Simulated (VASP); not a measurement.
## Lattice of YPd3 across functionals and dispersion corrections

Aim: relax YPd3 at several levels and hold each cell against experiment. The levels: PBEsol, LDA, PBE, r2SCAN and PBEsol + D3(BJ). The start is a cell from a database of measured crystal structures.

Method: PBEsol; plane waves and PAW (Y_sv, Pd), in the first sound run; inputs show where later runs differ, in VASP 6.6.1.

This is a report of a sequence of runs, with most program output left out.

### 1. Starting point

Before any relaxation, the start is as follows. The structure is cubic, space group Pm-3m (No. 221). The conventional cell has a = 4.073 Å, b = 4.073 Å, c = 4.073 Å, α = 90.00°, β = 90.00°, γ = 90.00°. Y has 12 Pd at 2.88 Å nearest. Pd has 4 Y at 2.88 Å and 8 Pd at 2.88 Å nearest. Farther neighbours are not listed.

### 2. Relaxation with PBEsol

Properties are meant for the cell that this level of theory prefers, so cell and atoms are relaxed first (ISIF = 3) until forces and stress are small; EDIFFG sets the threshold. PBEsol restores the gradient expansion of exchange and is tuned for the cells of solids.

INCAR

```
SYSTEM = YPd3
PREC = Accurate
ENCUT = 520
EDIFF = 1E-06
NELM = 100
ISMEAR = -1
SIGMA = 0.05
LREAL = .FALSE.
ALGO = Normal
GGA = PS
NBANDS = 26
LASPH = .TRUE.
LORBIT = 11
LWAVE = .FALSE.
LCHARG = .FALSE.
KPAR = 2
IBRION = 2
NSW = 60
ISIF = 3
EDIFFG = -0.01
```

POSCAR

```
YPd3
1.0
    4.0730000000      0.0000000000      0.0000000000
    0.0000000000      4.0730000000      0.0000000000
    0.0000000000      0.0000000000      4.0730000000
Y Pd
1 3
Direct
    0.0000000000      0.0000000000      0.0000000000
    0.0000000000      0.5000000000      0.5000000000
    0.5000000000      0.0000000000      0.5000000000
    0.5000000000      0.5000000000      0.0000000000
```

KPOINTS

```
Automatic mesh
0
Gamma
6 6 6
0 0 0
```

The projector-augmented-wave data sets are Y_sv and Pd (PBE family, release 64).

Launch:

```console
$ mpirun -np 2 vasp_std
```

Elapsed: 24 s, on 2 MPI ranks of Intel Xeon 6975P-C (Granite Rapids), shared host; peak memory 0.38 GiB.

This run has no spin polarisation. Its electron count is odd, so without a moment it is a metal by construction. The k-mesh is coarse for a metal. The PAW data sets were made with PBE, which is usual practice but a small mismatch for other functionals. The run keeps the 48 symmetry operations of its start, so it cannot find a distortion of lower symmetry.

The steps of the relaxation:

```tsv
step	energy less that of the first step (eV)	largest force (eV/Å)	pressure (GPa)	volume (Å³)
1	0.0000	0.0000	-1.74	67.57
2	0.0017	0.0000	2.17	65.79
3	-0.0046	0.0000	0.00	66.74
```

```tsv
conventional cell, symmetrised	before	after	change
a (Å)	4.073	4.056	-0.4 %
b (Å)	4.073	4.056	-0.4 %
c (Å)	4.073	4.056	-0.4 %
volume (Å³/atom)	16.89	16.68	-1.2 %
```

The relaxed structure:

```xyz
4
Lattice="4.0562 0.0000 0.0000 0.0000 4.0562 0.0000 0.0000 0.0000 4.0562" Properties=species:S:1:pos:R:3 pbc="T T T"
Y     0.0000    0.0000    0.0000
Pd    0.0000    2.0281    2.0281
Pd    2.0281    0.0000    2.0281
Pd    2.0281    2.0281    0.0000
```

Numbers from this step:

- electrons: 41
- bands: 26
- irreducible k-points: 20
- symmetry operations: 48
- free energy (TOTEN): -28.13 eV
- energy at zero smearing: -28.12 eV
- Fermi energy: 7.853 eV
- pressure: 7.28e-4 GPa
- metallic: yes
- SCF cycles over all ionic steps: 34

It ends with forces that vanish by symmetry and a pressure of 0.00 GPa. The volume lies -1.2 % from that of the database's start, which holds the thermal and zero-point expansion of its experiment. The conventional cell has a = 4.056 Å.

### 3. Relaxation with LDA

This step: LDA; plane waves and PAW (Y_sv, Pd) (VASP 6.6.1).

LDA, the lowest rung, knows the local density alone.

Changes to INCAR since step 2:

```diff
@@ -9,3 +9,3 @@
 ALGO = Normal
-GGA = PS
+GGA = CA
 NBANDS = 26
```

POSCAR is that of step 2.

KPOINTS is that of step 2.

Launch:

```console
$ mpirun -np 2 vasp_std
```

It took 20 s on 2 MPI ranks; peak memory 0.34 GiB.

The PAW data sets were made with PBE, though LDA sets exist; this is a small mismatch.

Step by step:

```tsv
step	energy less that of the first step (eV)	largest force (eV/Å)	pressure (GPa)	volume (Å³)
1	0.0000	0.0000	-5.72	67.57
2	0.0351	0.0000	8.98	61.84
3	-0.0484	0.0000	-0.09	64.99
```

```tsv
conventional cell, symmetrised	before	after	change
a (Å)	4.073	4.021	-1.3 %
b (Å)	4.073	4.021	-1.3 %
c (Å)	4.073	4.021	-1.3 %
volume (Å³/atom)	16.89	16.25	-3.8 %
```

Final coordinates:

```xyz
4
Lattice="4.0206 0.0000 0.0000 0.0000 4.0206 0.0000 0.0000 0.0000 4.0206" Properties=species:S:1:pos:R:3 pbc="T T T"
Y     0.0000    0.0000    0.0000
Pd    0.0000    2.0103    2.0103
Pd    2.0103    0.0000    2.0103
Pd    2.0103    2.0103    0.0000
```

Numbers from this step:

- free energy (TOTEN): -30.08 eV
- energy at zero smearing: -30.07 eV
- Fermi energy: 8.034 eV
- pressure: -0.08973 GPa
- SCF cycles over all ionic steps: 36

It ends at 16.25 Å³/atom, -3.8 % from the start, with -0.09 GPa left. The conventional cell has a = 4.021 Å.

### 4. Relaxation with PBE

This step: PBE; plane waves and PAW (Y_sv, Pd) (VASP 6.6.1).

PBE, the usual starting point, adds the gradient of the density.

Changes to INCAR since step 3:

```diff
@@ -9,3 +9,3 @@
 ALGO = Normal
-GGA = CA
+GGA = PE
 NBANDS = 26
```

POSCAR is that of step 3.

KPOINTS is that of step 3.

Launch:

```console
$ mpirun -np 2 vasp_std
```

It took 24 s on 2 MPI ranks; peak memory 0.38 GiB.

Step by step:

```tsv
step	energy less that of the first step (eV)	largest force (eV/Å)	pressure (GPa)	volume (Å³)
1	0.0000	0.0000	5.49	67.57
2	0.0025	0.0000	-4.78	73.39
3	-0.0453	0.0000	0.00	70.34
```

```tsv
conventional cell, symmetrised	before	after	change
a (Å)	4.073	4.128	+1.3 %
b (Å)	4.073	4.128	+1.3 %
c (Å)	4.073	4.128	+1.3 %
volume (Å³/atom)	16.89	17.58	+4.1 %
```

Final coordinates:

```cif
data_structure
_symmetry_space_group_name_H-M 'P 1'
_symmetry_Int_Tables_number 1
_cell_length_a 4.1279
_cell_length_b 4.1279
_cell_length_c 4.1279
_cell_angle_alpha 90.000
_cell_angle_beta 90.000
_cell_angle_gamma 90.000
_cell_volume 70.34
loop_
_atom_site_label
_atom_site_type_symbol
_atom_site_fract_x
_atom_site_fract_y
_atom_site_fract_z
_atom_site_occupancy
Y1 Y 0.00000 0.00000 0.00000 1
Pd2 Pd 0.00000 0.50000 0.50000 1
Pd3 Pd 0.50000 0.00000 0.50000 1
Pd4 Pd 0.50000 0.50000 0.00000 1
```

It ends at 17.58 Å³/atom, +4.1 % from the start, with 0.00 GPa left. The conventional cell has a = 4.128 Å.

### 5. Relaxation with r2SCAN

This step: r2SCAN; plane waves and PAW (Y_sv, Pd) (VASP 6.6.1).

r2SCAN adds the kinetic-energy density, costs more than a GGA and is run with LASPH.

Changes to INCAR since step 4:

```diff
@@ -9,5 +9,5 @@
 ALGO = Normal
-GGA = PE
+METAGGA = R2SCAN
+LASPH = .TRUE.
 NBANDS = 26
-LASPH = .TRUE.
 LORBIT = 11
```

POSCAR is that of step 4.

KPOINTS is that of step 4.

Launch:

```console
$ mpirun -np 2 vasp_std
```

The job ended after 75 s (2 MPI ranks; peak memory 0.39 GiB).

Relaxation path:

```tsv
step	energy less that of the first step (eV)	largest force (eV/Å)	pressure (GPa)	volume (Å³)
1	0.0000	0.0000	2.89	67.57
2	0.0043	0.0000	-3.08	70.59
3	-0.0121	0.0000	0.02	68.94
```

```tsv
conventional cell, symmetrised	before	after	change
a (Å)	4.073	4.100	+0.7 %
b (Å)	4.073	4.100	+0.7 %
c (Å)	4.073	4.100	+0.7 %
volume (Å³/atom)	16.89	17.23	+2.0 %
```

Final coordinates:

```
Y Pd
1.0
     4.10036    0.00000    0.00000
     0.00000    4.10036    0.00000
     0.00000    0.00000    4.10036
Y Pd
1 3
Direct
  0.00000 0.00000 0.00000
  0.00000 0.50000 0.50000
  0.50000 0.00000 0.50000
  0.50000 0.50000 0.00000
```

It ends at 17.23 Å³/atom, +2.0 % from the start, with 0.02 GPa left. The conventional cell has a = 4.100 Å.

### 6. Relaxation with PBEsol + D3(BJ)

This step: PBEsol with D3(BJ); plane waves and PAW (Y_sv, Pd) (VASP 6.6.1).

A dispersion term adds the long-range attraction that semilocal functionals lack. D3 with Becke-Johnson damping keeps a finite attraction at short range.

Changes to INCAR since step 5:

```diff
@@ -9,5 +9,6 @@
 ALGO = Normal
-METAGGA = R2SCAN
+GGA = PS
+IVDW = 12
+NBANDS = 26
 LASPH = .TRUE.
-NBANDS = 26
 LORBIT = 11
```

POSCAR is that of step 5.

KPOINTS is that of step 5.

Launch:

```console
$ mpirun -np 2 vasp_std
```

The job ended after 29 s (2 MPI ranks; peak memory 0.41 GiB).

Dispersion corrections of this kind ignore metallic screening and tend to overbind metals.

It ends at 16.04 Å³/atom, -5.1 % from the start, with 0.07 GPa left. The conventional cell has a = 4.003 Å. Against plain PBEsol, the dispersion term moves a by -1.3 %.

### 7. The cells as a table

This step: relaxed cells at several levels; plane waves and PAW (VASP 6.6.1).

This step runs nothing: it gathers the runs above.

Lengths are those of the conventional cell; cost is the wall time of each run, as given at its step, times its ranks, without the set-up around it. Results by level, by row:

```tsv
level	volume (Å³/atom)	change from the start (%)	a (Å)	cost (core minutes)
PBEsol	16.68	-1.2	4.056	0.8
LDA	16.25	-3.8	4.021	0.653
PBE	17.58	4.1	4.128	0.8
r2SCAN	17.23	2	4.1	2.5
PBEsol + D3(BJ)	16.04	-5.1	4.003	0.967
```

### 8. Outcome

```
volume, PBEsol          : 16.68 Å³/atom
volume, LDA             : 16.25 Å³/atom
volume, PBE             : 17.58 Å³/atom
volume, r2SCAN          : 17.23 Å³/atom
volume, PBEsol + D3(BJ) : 16.04 Å³/atom
```

What this shows: For YPd3 the levels give volumes between 16.04 Å³/atom (PBEsol + D3(BJ)) and 17.58 Å³/atom (PBE), a spread of 9.7 %, while the cost of the finished runs spans a factor of 3.8. Against the volume of the start, a cell from experiment, PBEsol comes nearest (-1.2 %) and PBEsol + D3(BJ) lies farthest (-5.1 %); thermal expansion is in that cell alone. Within 2 % of it: PBEsol. The costs hold the number of ionic steps as well as the price of the functional. Adding D3(BJ) to PBEsol changes the volume by -3.9 % (a by -1.3 %). Pairwise corrections of the D and TS kind ignore the screening in a metal, so they may overbind here. Within 0.02 Å all end in space group Pm-3m; the runs can't lower the symmetry of the start. The k-sampling is coarse for a metal, so the Fermi level, pressures and the shape of the cell carry errors. Each is a single relaxation on the plane waves of the start cell, so larger changes of volume carry a basis-set error that was not tested here. Zero-point and thermal expansion are not included.

[Lines on the potential files, build, host, timing and source positions are cut from VASP's logs without a mark.]

[Logs are printed without paths, hosts, clocks, repeated set-up lines and the standing remarks that a program may print on its own settings, such as how far it seeks lower states.]

[Hosts, paths, dates, database ids (printed as entryN), source tags and the programs' standing remarks are cut or masked in the printed files.]

[A measured line is paired with the nearest computed mode of its activity, which favours agreement.]

[In band tables of VASP the shares of atoms and orbitals are scaled to a sum of 1 inside the atoms' spheres.]
